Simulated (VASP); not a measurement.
# A VASP study of Te (r2SCAN + rVV10): structure first, properties next

How well does r2SCAN + rVV10 reproduce what experiment finds for Te? The cell is relaxed first, and properties follow on it. The steps: full relaxation (r2SCAN + rVV10), second relaxation, density, ELF and potential (r2SCAN + rVV10), bands along the symmetry lines (r2SCAN + rVV10), density of states (r2SCAN + rVV10), zone-centre phonons (r2SCAN + rVV10), optical spectrum (r2SCAN + rVV10), band structure (r2SCAN + rVV10 + SOC), band structure (HSE06), bands along the symmetry lines (TB-mBJ) and bands along the symmetry lines (r2SCAN + rVV10), changed input. The start is a cell from a database of measured crystal structures.

Method: r2SCAN with rVV10; plane waves and PAW (Te), in the first sound run; inputs show where later runs differ, in VASP 6.6.1.

The experiments to compare with:

“Influence of Deposition Method on the Structural and Optical Properties of Ge2Sb2Te5” (2021, pmc:8269865) reports for Te, hexagonal (trigonal), by Raman, 633 nm (bulk reference, 300 K): Raman mode (A1 mode) 120 cm⁻¹ [bulk reference sample; assignment from literature].

### Step 1. The starting structure

Before any relaxation, the start is as follows. The structure is trigonal, space group P3_121 (No. 152). Conventional cell: a = 4.457 Å, b = 4.457 Å, c = 5.929 Å, α = 90.00°, β = 90.00°, γ = 120.00°. Nearest to Te lie 2 Te at 2.84 Å.

### Step 2. Full relaxation (r2SCAN + rVV10)

Properties are meant for the cell that this level of theory prefers, so cell and atoms are relaxed first (ISIF = 3) until forces and stress are small; EDIFFG sets the threshold. r2SCAN adds the kinetic-energy density, costs more than a GGA and is run with LASPH. LUSE_VDW switches on a nonlocal correlation term for dispersion.

Input file INCAR:

```
SYSTEM = Te
PREC = Accurate
ENCUT = 400
EDIFF = 1E-06
NELM = 100
ISMEAR = 0
SIGMA = 0.05
LREAL = .FALSE.
ALGO = Normal
METAGGA = R2SCAN
LUSE_VDW = .TRUE.
IVDW_NL = 2
BPARAM = 11.95
CPARAM = 0.0093
LASPH = .TRUE.
NBANDS = 15
LORBIT = 11
LWAVE = .FALSE.
LCHARG = .FALSE.
KPAR = 2
IBRION = 2
NSW = 60
ISIF = 3
EDIFFG = -0.01
```

Input file POSCAR:

```
Te
1.0
    4.4572000000      0.0000000000      0.0000000000
   -2.2286000000      3.8600484297      0.0000000000
    0.0000000000      0.0000000000      5.9290000000
Te
3
Direct
    0.2633000000      0.0000000000      0.3333333333
    0.0000000000      0.2633000000      0.6666666667
    0.7367000000      0.7367000000      0.0000000000
```

Input file KPOINTS:

```
Automatic mesh
0
Gamma
6 6 4
0 0 0
```

The projector-augmented-wave data sets are Te (PBE family, release 64).

Launch:

```
$ mpirun -np 2 vasp_std
```

Log:

```text
[banner, memory and clock lines left out]
running    2 mpi-ranks, on    1 nodes
 distrk:  each k-point on    1 cores,    2 groups
 distr:  one band on    1 cores,    1 groups

 POSCAR found type information on POSCAR Te
 POSCAR found :  1 types and       3 ions
|                                                                             |
|               ----> ADVICE to this user running VASP <----                  |
|                                                                             |
|     You have switched on vdW-DFT.                                           |
|     This routine was written and supplied by Jiri Klimes. We recommend      |
|     that you carefully read and cite the following publications:            |
|       J. Klimes, D.R. Bowler, A. Michelides                                 |
|          J. Phys.: Cond Matt. 22 022201 (2010)                              |
|       J. Klimes, D.R. Bowler, A. Michelides                                 |
|          Phys. Rev. B. 83, 195131 (2011)                                    |
|     and references therein.                                                 |
|                                                                             |

|                                                                             |
|               ----> ADVICE to this user running VASP <----                  |
|                                                                             |
|     You enforced a specific xc type in the INCAR file but a different       |
|     [... a line on the potential file left out ...]
|     I HOPE YOU KNOW WHAT YOU ARE DOING!                                     |
|                                                                             |

 LDA part: xc-table for (None), standard interpolation
 POSCAR, INCAR and KPOINTS ok, starting setup
 FFT: planning ... GRIDC
 FFT: planning ... GRID_SOFT
 FFT: planning ... GRID
 WAVECAR not read
 entering main loop
       N       E                     dE             d eps       ncg     rms          rms(c)
Total rVV10 correction in eV:      0.4777889    27.8910393
Total rVV10 correction in eV:      0.4777889    27.8910393
DAV:   1    -0.220450865694E+01   -0.22045E+01   -0.56207E+03   720   0.792E+02
DAV:   2    -0.745286706810E+02   -0.72324E+02   -0.68226E+02   938   0.134E+02
DAV:   3    -0.787357226090E+02   -0.42071E+01   -0.41869E+01   846   0.365E+01
DAV:   4    -0.787972395441E+02   -0.61517E-01   -0.61507E-01  1054   0.534E+00
DAV:   5    -0.787981820470E+02   -0.94250E-03   -0.94250E-03   917   0.570E-01    0.103E+01
Total rVV10 correction in eV:      0.4762971    27.8910392
Total rVV10 correction in eV:      0.4762971    27.8910392
DAV:   6    -0.757116960111E+02    0.30865E+01   -0.49489E-01   769   0.509E+00    0.760E+00
Total rVV10 correction in eV:      0.4871030    27.8910392
Total rVV10 correction in eV:      0.4871030    27.8910392
DAV:   7    -0.757347289281E+02   -0.23033E-01   -0.96249E-02   923   0.212E+00    0.256E+00
Total rVV10 correction in eV:      0.4839263    27.8910392
Total rVV10 correction in eV:      0.4839263    27.8910392
DAV:   8    -0.757314414121E+02    0.32875E-02   -0.16331E-02   818   0.785E-01    0.158E-01
Total rVV10 correction in eV:      0.4841484    27.8910392
Total rVV10 correction in eV:      0.4841484    27.8910392
DAV:   9    -0.757315436070E+02   -0.10219E-03   -0.70505E-04  1004   0.162E-01    0.105E-01
Total rVV10 correction in eV:      0.4847546    27.8910392
Total rVV10 correction in eV:      0.4847546    27.8910392
DAV:  10    -0.757317026898E+02   -0.15908E-03   -0.15539E-04   832   0.935E-02    0.404E-02
Total rVV10 correction in eV:      0.4850593    27.8910392
Total rVV10 correction in eV:      0.4850593    27.8910392
DAV:  11    -0.757317288879E+02   -0.26198E-04   -0.49841E-05   888   0.508E-02    0.199E-02
Total rVV10 correction in eV:      0.4850596    27.8910392
Total rVV10 correction in eV:      0.4850596    27.8910392
DAV:  12    -0.757317288673E+02    0.20529E-07   -0.47770E-06   888   0.137E-02
Total rVV10 correction in eV:      0.4850693    27.8910392
Total rVV10 correction in eV:      0.4850693    27.8910392
Total rVV10 correction in eV:      0.4850682    27.8910392
Total rVV10 correction in eV:      0.4850682    27.8910392
   1 F= -.75731729E+02 E0= -.75731729E+02  d E =-.757317E+02
 curvature:   0.00 expect dE= 0.000E+00 dE for cont linesearch  0.000E+00
 trial: gam= 0.00000 g(F)=  0.213E-02 g(S)=  0.137E-01 ort = 0.000E+00 (trialstep = 0.100E+01)
 search vector abs. value=  0.159E-01
 bond charge predicted
       N       E                     dE             d eps       ncg     rms          rms(c)
Total rVV10 correction in eV:      0.4845092    27.8910392
Total rVV10 correction in eV:      0.4845092    27.8910392
DAV:   1    -0.757439209845E+02   -0.12192E-01   -0.54620E-01   720   0.343E+00    0.960E-01
Total rVV10 correction in eV:      0.4887285    27.8910390
Total rVV10 correction in eV:      0.4887285    27.8910390
DAV:   2    -0.757381004584E+02    0.58205E-02   -0.22283E-02   825   0.891E-01    0.455E-01
Total rVV10 correction in eV:      0.4928737    27.8910390
Total rVV10 correction in eV:      0.4928737    27.8910390
DAV:   3    -0.757334819389E+02    0.46185E-02   -0.71804E-03   769   0.409E-01    0.277E-01
Total rVV10 correction in eV:      0.4942038    27.8910390
Total rVV10 correction in eV:      0.4942038    27.8910390
DAV:   4    -0.757331674409E+02    0.31450E-03   -0.77743E-04   937   0.146E-01    0.273E-01
Total rVV10 correction in eV:      0.4943709    27.8910390
Total rVV10 correction in eV:      0.4943709    27.8910390
DAV:   5    -0.757331518140E+02    0.15627E-04   -0.35862E-05  1052   0.424E-02    0.153E-01
Total rVV10 correction in eV:      0.4947439    27.8910390
Total rVV10 correction in eV:      0.4947439    27.8910390
DAV:   6    -0.757331256158E+02    0.26198E-04   -0.34682E-05   888   0.362E-02    0.378E-03
Total rVV10 correction in eV:      0.4947518    27.8910390
Total rVV10 correction in eV:      0.4947518    27.8910390
DAV:   7    -0.757331250621E+02    0.55364E-06   -0.14661E-06   745   0.877E-03
Total rVV10 correction in eV:      0.4947742    27.8910390
Total rVV10 correction in eV:      0.4947742    27.8910390
Total rVV10 correction in eV:      0.4947693    27.8910390
Total rVV10 correction in eV:      0.4947693    27.8910390
   2 F= -.75733125E+02 E0= -.75733125E+02  d E =-.139619E-02
[...]
3 F= -.75735983E+02 E0= -.75735983E+02  d E =-.425447E-02
[...]
4 F= -.75735983E+02 E0= -.75735983E+02  d E =-.425459E-02
[...]
5 F= -.75735231E+02 E0= -.75735231E+02  d E =-.350212E-02
[...]
6 F= -.75735977E+02 E0= -.75735977E+02  d E =-.424830E-02
[...]
7 F= -.75736056E+02 E0= -.75736056E+02  d E =-.786384E-04
 ZBRENT: can't locate minimum, use default step
 trial-energy change:   -0.000079  1 .order   -0.000080   -0.000092   -0.000069
 step:   3.6528(harm=  3.6704)  dis= 0.00275  next Energy=   -75.736161 (dE=-0.184E-03)
 bond charge predicted
       N       E                     dE             d eps       ncg     rms          rms(c)
Total rVV10 correction in eV:      0.4903465    27.8910391
Total rVV10 correction in eV:      0.4903465    27.8910391
DAV:   1    -0.757361627754E+02   -0.10698E-03   -0.15474E-02   797   0.662E-01    0.773E-02
Total rVV10 correction in eV:      0.4904258    27.8910391
Total rVV10 correction in eV:      0.4904258    27.8910391
DAV:   2    -0.757361358175E+02    0.26958E-04   -0.46957E-04   853   0.129E-01    0.360E-02
Total rVV10 correction in eV:      0.4905281    27.8910391
Total rVV10 correction in eV:      0.4905281    27.8910391
DAV:   3    -0.757361367718E+02   -0.95428E-06   -0.57392E-05   958   0.491E-02    0.164E-02
Total rVV10 correction in eV:      0.4905824    27.8910391
Total rVV10 correction in eV:      0.4905824    27.8910391
DAV:   4    -0.757361435352E+02   -0.67634E-05   -0.17816E-05   832   0.267E-02    0.634E-03
Total rVV10 correction in eV:      0.4905947    27.8910391
Total rVV10 correction in eV:      0.4905947    27.8910391
DAV:   5    -0.757361440200E+02   -0.48485E-06   -0.84063E-07   563   0.603E-03
Total rVV10 correction in eV:      0.4906081    27.8910391
Total rVV10 correction in eV:      0.4906081    27.8910391
Total rVV10 correction in eV:      0.4906064    27.8910391
Total rVV10 correction in eV:      0.4906064    27.8910391
   8 F= -.75736144E+02 E0= -.75736144E+02  d E =-.166857E-03
 curvature:  -1.93 expect dE=-0.487E-04 dE for cont linesearch -0.271E-05
 trial: gam= 0.09860 g(F)=  0.201E-05 g(S)=  0.232E-04 ort =-0.122E-04 (trialstep = 0.146E+01)
 search vector abs. value=  0.239E-04
 reached required accuracy - stopping structural energy minimisation
```

It took 4.5 min on 2 MPI ranks of Intel Xeon 6975P-C (Granite Rapids), shared host; peak memory 0.67 GiB; 8.8 min of CPU time.

Lines that name or quote the potential files are left out of all logs, and their timing lines are given in words.

OUTCAR, selected parts (step 2):

```text
ion  position               nearest neighbor table
   1  0.263  0.000  0.333-   3 2.84   2 2.84   3 3.49   3 3.49   2 3.49   2 3.49
   2  0.000  0.263  0.667-   3 2.84   1 2.84   3 3.49   3 3.49   1 3.49   1 3.49
   3  0.737  0.737  0.000-   2 2.84   1 2.84   1 3.49   2 3.49   2 3.49   1 3.49

  LATTYP: Found a hexagonal cell.
 ALAT       =     4.4572000000
 C/A-ratio  =     1.3302073050

 Subroutine GETGRP returns: Found  6 space group operations
 (whereof  2 operations were pure point group operations)

The static configuration has the point symmetry C_2 .
 The point group associated with its full space group is D_3 .

 Found     24 irreducible k-points:

   k-points           NKPTS =     24   k-points in BZ     NKDIM =     24   number of bands    NBANDS=     15

   dimension x,y,z NGX =    30 NGY =   30 NGZ =   40
   dimension x,y,z NGXF=    60 NGYF=   60 NGZF=   80

   ENCUT  =  400.0 eV  29.40 Ry    5.42 a.u.   7.27  7.27  9.67*2*pi/ulx,y,z

   NELECT =      18.0000    total number of electrons

 k-points in reciprocal lattice and weights: Automatic mesh
   0.00000000  0.00000000  0.00000000       0.007
   0.16666667  0.00000000  0.00000000       0.042
   0.33333333  0.00000000  0.00000000       0.042
   0.50000000  0.00000000  0.00000000       0.021
   0.16666667  0.16666667  0.00000000       0.042
   0.33333333  0.16666667  0.00000000       0.083
   0.33333333  0.33333333  0.00000000       0.014
   0.00000000  0.00000000  0.25000000       0.014
   0.16666667  0.00000000  0.25000000       0.042
[...]
0.33333333  0.16666667  0.50000000       0.083
   0.33333333  0.33333333  0.50000000       0.014

 average (electrostatic) potential at core
       1 -94.2487       2 -94.2487       3 -94.2487

 E-fermi :   5.7444

 k-point     1 :       0.0000    0.0000    0.0000
  band No.  band energies     occupation
    ...
      5       2.7110      2.00000
      6       2.7110      2.00000
      7       3.8688      2.00000
      8       3.8688      2.00000
      9       4.7538      2.00000
     10       6.7128      0.00000
     11       6.7128      0.00000
     12       7.3613      0.00000
     13      10.8924      0.00000
     14      10.8924      0.00000
    ...

 k-point     2 :       0.1667    0.0000    0.0000
  band No.  band energies     occupation
    ...
      5       2.0007      2.00000
      6       2.3567      2.00000
      7       4.2719      2.00000
      8       4.6052      2.00000
      9       4.7622      2.00000
     10       6.5732      0.00000
     11       6.6650      0.00000
     12       7.2463      0.00000
     13      10.3337      0.00000
     14      10.9290      0.00000
    ...

 k-point     3 :       0.3333    0.0000    0.0000
  band No.  band energies     occupation
    ...
      5       1.2603      2.00000
      6       1.8837      2.00000
      7       3.1812      2.00000
      8       4.5228      2.00000
      9       4.7074      2.00000
     10       6.6376      0.00000
     11       6.8135      0.00000
     12       8.5398      0.00000
     13       9.3045      0.00000
     14      11.8943      0.00000
    ...

  Total       -0.0232718     -0.0232718     -0.0190148      0.0000000      0.0000000      0.0000000
  in kB       -0.3603022     -0.3603022     -0.2943935      0.0000000      0.0000000      0.0000000
  external PRESSURE =      -0.3383327 kB  Pullay stress =       0.0000000 kB

  energy-cutoff  :      400.00
  volume of cell :      103.48
      direct lattice vectors                 reciprocal lattice vectors
     4.483302952  0.000000000 -0.000000000     0.223049839  0.128777884  0.000000000
    -2.241651476  3.882654250 -0.000000000    -0.000000000  0.257555769 -0.000000000
    -0.000000000  0.000000000  5.944929664    -0.000000000  0.000000000  0.168210569

 POSITION                                       TOTAL-FORCE (eV/Angst)
 -----------------------------------------------------------------------------------
      1.18656      0.00000      1.98164        -0.003727     -0.000000      0.000000
     -0.59328      1.02759      3.96329         0.001864     -0.003228      0.000000
      1.64837      2.85506     -0.00000         0.001864      0.003228     -0.000000
 -----------------------------------------------------------------------------------
    total drift:                                0.000000      0.000000      0.000000

  FREE ENERGIE OF THE ION-ELECTRON SYSTEM (eV)
  ---------------------------------------------------
  free  energy   TOTEN  =       -75.7361440200 eV

  energy  without entropy=      -75.7361440064  energy(sigma->0) =      -75.73614401

 reached required accuracy - stopping structural energy minimisation

 total charge
# of ion       s       p       d       tot
------------------------------------------
    1        1.435   1.836   0.043   3.314
    2        1.435   1.836   0.043   3.314
    3        1.435   1.836   0.043   3.314
--------------------------------------------------
tot          4.304   5.508   0.130   9.942

[... 3 further parts left out ...]
```

The gap is read on the k-mesh alone, so it is an upper bound where the band edges lie off the mesh. The PAW data sets were made with PBE, which is usual practice but a small mismatch for other functionals. The run keeps the 6 symmetry operations of its start, so it cannot find a distortion of lower symmetry.

The steps of the relaxation:

```
step  energy less that of the first step (eV)  largest force (eV/Å)  pressure (GPa)  volume (Å³)
   1                                   0.0000                0.1213            0.83       102.01
   2                                  -0.0014                0.0684           -0.65       104.62
   3                                  -0.0043                0.0147            0.00       103.43
   4                                  -0.0043                0.0128            0.00       103.45
   5                                  -0.0035                0.0285           -0.34       104.04
   6                                  -0.0042                0.0106           -0.03       103.48
   7                                  -0.0043                0.0076           -0.03       103.48
   8                                  -0.0044                0.0037           -0.03       103.48
```

```
conventional cell, symmetrised  before  after  change
                         a (Å)   4.457  4.483  +0.6 %
                         b (Å)   4.457  4.483  +0.6 %
                         c (Å)   5.929  5.945  +0.3 %
              volume (Å³/atom)   34.00  34.49  +1.4 %
```

Final coordinates:

```xyz
3
Lattice="4.4833 0.0000 0.0000 -2.2417 3.8827 0.0000 0.0000 0.0000 5.9449" Properties=species:S:1:pos:R:3 pbc="T T T"
Te    1.1866    0.0000    1.9816
Te   -0.5933    1.0276    3.9633
Te    1.6484    2.8551    0.0000
```

This step gave:

```
electrons                       : 18
bands                           : 15
irreducible k-points            : 24
symmetry operations             : 6
free energy (TOTEN)             : -75.7361 eV
Fermi energy                    : 5.744 eV
pressure                        : -0.03383 GPa
metallic                        : no
valence top at k                : 0.3333, 0.3333, 0.5
conduction bottom at k          : 0.3333, 0.3333, 0.5
least direct gap at k           : 0.3333, 0.3333, 0.5
SCF cycles over all ionic steps : 50
gap on the k-mesh               : 0.3361 eV
least direct gap on the k-mesh  : 0.3361 eV
```

It ends with a largest force of 0.004 eV/Å and a pressure of -0.03 GPa. The volume lies +1.4 % from that of the database's start.

(Continued in part 2 of 7.)

[Lines on the potential files, build, host, timing and source positions are cut from VASP's logs without a mark.]

[Logs are printed without paths, hosts, clocks, repeated set-up lines and the standing remarks that a program may print on its own settings, such as how far it seeks lower states.]

[Hosts, paths, dates, database ids (printed as entryN), source tags and the programs' standing remarks are cut or masked in the printed files.]

[A measured line is paired with the nearest computed mode of its activity, which favours agreement.]

[In band tables of VASP the shares of atoms and orbitals are scaled to a sum of 1 inside the atoms' spheres.]
